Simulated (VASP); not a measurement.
# TiRe (Pmmm) in VASP: notebook, part 2 of 2

VASP 6.6.1.

### Step 3. Single point, PBEsol (strain -0.0200 x Voigt [1, -1, 0, 0, 0, 0])

INCAR reads:

```
PREC     = Accurate       # precision mode
ENCUT    = 520            # plane-wave cutoff, eV
EDIFF    = 1E-6           # SCF threshold, eV
ISMEAR   = 0              # smearing method
SIGMA    = 0.15           # smearing width, eV
LREAL    = False          # projectors in reciprocal space
LASPH    = True           # aspherical terms in the spheres
NELM     = 60             # most SCF steps
ALGO     = Fast           # electronic algorithm
ISIF     = 2              # what is computed and relaxed
LWAVE    = False          # write WAVECAR
LCHARG   = False          # write CHGCAR
GGA      = PS             # functional
NBANDS   = 16             # bands
```

KPOINTS reads:

```
regular mesh
0
Gamma
  16 16 16
```

POSCAR reads:

```
TiRe
1.0
    3.0556400000      0.0000000000      0.0000000000
    0.0000000000      3.1803600000      0.0000000000
    0.0000000000      0.0000000000      3.1180000000
Ti Re
1 1
Direct
    0.5000000000      0.5000000000      0.5000000000
    0.0000000000      0.0000000000      0.0000000000
```

Potentials or basis: VASP PAW PBE potentials, release 64 (Ti_sv, Re).

On the command line:

```sh
cat potpaw_PBE.64/Ti_sv/POTCAR potpaw_PBE.64/Re/POTCAR > POTCAR
mpirun -np 1 vasp_std > vasp.out
```

OUTCAR:

```text
PREC = Accurate
   ENCUT = 520
   EDIFF = 1E-6
   ISMEAR = 0
   LREAL = False
   LASPH = True
   NELM = 60
   ISIF = 2
   GGA = PS

 ion  position               nearest neighbor table
   1  0.500  0.500  0.500-   2 2.70   2 2.70   2 2.70   2 2.70   2 2.70   2 2.70   2 2.70   2 2.70

   2  0.000  0.000  0.000-   1 2.70   1 2.70   1 2.70   1 2.70   1 2.70   1 2.70   1 2.70   1 2.70

  LATTYP: Found a simple orthorhombic cell.
 ALAT       =     3.0556400000
 B/A-ratio  =     1.0204081633
 C/A-ratio  =     1.0408163265

  Lattice vectors:

 A1 = (  -3.0556400000,   0.0000000000,   0.0000000000)
 A2 = (   0.0000000000,   0.0000000000,   3.1180000000)
 A3 = (   0.0000000000,   3.1803600000,   0.0000000000)

Analysis of symmetry for initial positions (statically):
=====================================================================
 Subroutine PRICEL returns:
 Original cell was already a primitive cell.

 Routine SETGRP: Setting up the symmetry group for a
 simple orthorhombic supercell.

 Subroutine GETGRP returns: Found  8 space group operations
 (whereof  8 operations were pure point group operations)
 out of a pool of  8 trial point group operations.

The static configuration has the point symmetry D_2h.

Analysis of symmetry for dynamics (positions and initial velocities):
=====================================================================
 Subroutine PRICEL returns:
 Original cell was already a primitive cell.

 Routine SETGRP: Setting up the symmetry group for a
 simple orthorhombic supercell.

 Subroutine GETGRP returns: Found  8 space group operations
 (whereof  8 operations were pure point group operations)
 out of a pool of  8 trial point group operations.

The dynamic configuration has the point symmetry D_2h.

[... 114 lines left out ...]
   EFERMI_NEDOS =   21; number of points for ismear=-14 and -15
   IALGO  =     68    algorithm
   IMIX   =      4    mixing-type and parameters
     AMIX     =   0.40;   BMIX     =  1.00
     AMIX_MAG =   1.60;   BMIX_MAG =  1.00
  volume/ion in A,a.u.               =      15.15       102.24
  Fermi-wavevector in a.u.,A,eV,Ry     =   1.401225  2.647931 26.714103  1.963431
  Thomas-Fermi vector in A             =   2.524107
   LORBIT       =      0    0 simple, 1 ext, 2 COOP (PROOUT), +10 PAW based schemes
   GGA     = PS    functional components
   LHFCALC =     F    Hartree Fock is set to
   AEXX    =    0.0000 exact exchange contribution
   IVDW    =     0    specifies the selected vdW correction
   LEPSILON=     F    determine dielectric tensor
   LRPA    =     F    only Hartree local field effects (RPA)
 non-spin polarized calculation
 RMM-DIIS sequential band-by-band and
 Gauss-broadening in eV      SIGMA  =   0.15
  energy-cutoff  :      520.00
  volume of cell :       30.30
 maximum number of plane-waves:       832
 NGX is ok and might be reduce to    24
   NGX = 11   NGY = 11   NGZ = 11

 number of electron      18.9999998 magnetization

 Free energy of the ion-electron system (eV)
  ---------------------------------------------------
  ext. energy  EPLUGINS =         0.00000000
  ---------------------------------------------------
  free energy    TOTEN  =       -22.48868533 eV

  energy without entropy =      -22.47120402  energy(sigma->0) =      -22.47994468

 E-fermi :   8.0042     XC(G=0): -13.0064

 val. band max:        8.0027564289   @ k =   0.0000   0.0000   0.0000
 cond. band min:       8.0052520916   @ k =   0.0625   0.5000   0.3750
 fundamental gap:      0.0024956627
 Fermi energy:         8.0041658455

 k-point     1 :       0.0000    0.0000    0.0000
  band No.  band energies     occupation
      1     -47.8547      2.00000
      2     -24.1447      2.00000
      3     -24.1250      2.00000
      4     -24.1000      2.00000
      5       0.3489      2.00000
      6       3.8119      2.00000
[... 433 lines left out ...]
      3     -24.1624      2.00000
      4     -24.1172      2.00000
      5       2.4801      2.00000
      6       4.9155      2.00000
[... 8 lines left out ...]
     15      12.2603      0.00000
     16      14.4263      0.00000

 [... further k-points ...]

------------------------ aborting loop because EDIFF is reached ----------------------------------------

  FORCE on cell =-STRESS in cart. coord.  units (eV):
  Direction    XX          YY          ZZ          XY          YZ          ZX
  --------------------------------------------------------------------------------------
  -------------------------------------------------------------------------------------
  Total       -0.7489574     -2.0964038     -1.4632721      0.0000000      0.0000000      0.0000000
  in kB      -39.6016369   -110.8487881    -77.3715131      0.0000000      0.0000000      0.0000000
  external PRESSURE =     -75.9406461 kB  Pullay stress =       0.0000000 kB

 VOLUME and BASIS-vectors are now :
 -----------------------------------------------------------------------------
  energy-cutoff  :      520.00
  volume of cell :       30.30
      direct lattice vectors                 reciprocal lattice vectors
     3.055640000  0.000000000  0.000000000     0.327263683  0.000000000  0.000000000
     0.000000000  3.180360000  0.000000000     0.000000000  0.314429813  0.000000000
     0.000000000  0.000000000  3.118000000     0.000000000  0.000000000  0.320718409

 POSITION                                       TOTAL-FORCE (eV/Angst)
 -----------------------------------------------------------------------------------
      1.52782      1.59018      1.55900         0.000000      0.000000      0.000000
      0.00000      0.00000      0.00000         0.000000      0.000000      0.000000
 -----------------------------------------------------------------------------------
    total drift:                                0.000000      0.000000     -0.000000

  FREE ENERGIE OF THE ION-ELECTRON SYSTEM (eV)
  ---------------------------------------------------
  free  energy   TOTEN  =       -22.4886853295 eV

  energy  without entropy=      -22.4712040246  energy(sigma->0) =      -22.47994468
```

stdout:

```text
POSCAR found type information on POSCAR TiRe
 POSCAR found :  2 types and       2 ions
 scaLAPACK will be used
 -----------------------------------------------------------------------------
|                                                                             |
|                                                                             |
[... 40 lines left out ...]
WARNING in EDDRMM: call to ZHEGV failed, returncode =   6  3     15
WARNING in EDDRMM: call to ZHEGV failed, returncode =   6  3      6
WARNING in EDDRMM: call to ZHEGV failed, returncode =   6  3     12
WARNING in EDDRMM: call to ZHEGV failed, returncode =   8  4      6
WARNING in EDDRMM: call to ZHEGV failed, returncode =   6  3      9
WARNING in EDDRMM: call to ZHEGV failed, returncode =   8  4     13
WARNING in EDDRMM: call to ZHEGV failed, returncode =   6  3     15
WARNING in EDDRMM: call to ZHEGV failed, returncode =   8  4      4
```

Run time: 28 min. Hardware: 1 thread of AMD EPYC 7R43 (Zen 3), shared host; peak memory 0.43 GiB.

Results:

```
Free energy            : -22.4887 eV
Pressure               : -7.6 GPa
Band gap on the k mesh : zero (an odd number of electrons rules out a gap without spin polarisation)
```

Caveat: the cell differs from its parent crystal (strain -0.0200 x Voigt [1, -1, 0, 0, 0, 0]); the stress differs along the axes, from -11 to -4 GPa; the PAW data sets were made with another functional, which shifts forces and pressure a little; spin-orbit coupling is left out, which moves the levels of the heavy elements.

### Step 4. Single point, PBEsol (strain +0.0100 x Voigt [1, -1, 0, 0, 0, 0])

INCAR reads:

```
PREC = Accurate ; ENCUT = 520
EDIFF = 1E-6 ; ISMEAR = 0
SIGMA = 0.15 ; LREAL = False
LASPH = True ; NELM = 60
ALGO = Fast ; ISIF = 2
LWAVE = False ; LCHARG = False
GGA = PS ; NBANDS = 16
```

KPOINTS is that of step 3.

POSCAR reads:

```
TiRe
1.0
    3.1491800000      0.0000000000      0.0000000000
    0.0000000000      3.0868200000      0.0000000000
    0.0000000000      0.0000000000      3.1180000000
Ti Re
1 1
Direct
    0.5000000000      0.5000000000      0.5000000000
    0.0000000000      0.0000000000      0.0000000000
```

On the command line:

```sh
cat potpaw_PBE.64/Ti_sv/POTCAR potpaw_PBE.64/Re/POTCAR > POTCAR
mpirun -np 1 vasp_std > vasp.out
```

Run time: 29 min. Hardware: 1 thread of AMD EPYC 7R43 (Zen 3), shared host; peak memory 0.43 GiB.

Results (log left out):

- Free energy: -22.4983 eV
- Pressure: -7.8 GPa
- Band gap on the k mesh: zero (an odd number of electrons rules out a gap without spin polarisation)

Stress tensor (GPa, compression positive):
```
-9.57  0.00  0.00
 0.00 -6.06  0.00
 0.00  0.00 -7.87
```

Levels at points of the mesh, in eV from the Fermi level:
```tsv
k point	band 8	band 9	band 10	band 11	band 12	band 13
(0.00, 0.00, 0.00)	-0.11	0.00	0.10	2.80	3.01	4.74
(0.50, 0.00, 0.00)	-0.20	-0.11	-0.09	1.50	1.56	1.57
(0.00, 0.50, 0.00)	-0.35	-0.26	-0.04	1.39	1.45	1.46
(0.50, 0.50, 0.00)	-1.93	1.62	1.63	2.42	3.00	3.08
(0.00, 0.00, 0.50)	-0.32	-0.14	-0.07	1.41	1.51	1.56
(0.50, 0.00, 0.50)	-1.82	1.54	1.55	2.31	2.88	2.98
(0.00, 0.50, 0.50)	-2.05	1.70	1.70	2.59	3.04	3.20
(0.50, 0.50, 0.50)	-0.69	-0.65	-0.60	2.99	3.15	3.73
```

Caveat: the cell differs from its parent crystal (strain +0.0100 x Voigt [1, -1, 0, 0, 0, 0]); the cell stands under tension; the PAW data sets were made with another functional, which shifts forces and pressure a little; spin-orbit coupling is left out, which moves the levels of the heavy elements.

### Step 5. Summary

```csv
cell,gap on the mesh (eV),pressure (GPa)
"a = 2.993, b = 3.243, c = 3.118 Å, 2 atoms",none,-6.9
"a = 3.056, b = 3.180, c = 3.118 Å, 2 atoms",none,-7.6
"a = 3.149, b = 3.087, c = 3.118 Å, 2 atoms",none,-7.8
```

Alike in all rows: task single point; level PBEsol; potentials or basis VASP PAW PBE potentials, release 64 (Ti_sv, Re); no spin polarisation; k mesh 16 × 16 × 16; cutoff (eV) 520; smearing gaussian 0.15 eV.

Caveats: the PAW data sets were made with another functional, which shifts forces and pressure a little; spin-orbit coupling is left out, which moves the levels of the heavy elements; the stress differs along the axes, from -14 to 1 GPa (at least some runs); the stress differs along the axes, from -11 to -4 GPa (at least some runs); the cell stands under tension (at least some runs).

Total energies depend on the potentials used, so only differences within one code and one set of settings carry meaning.
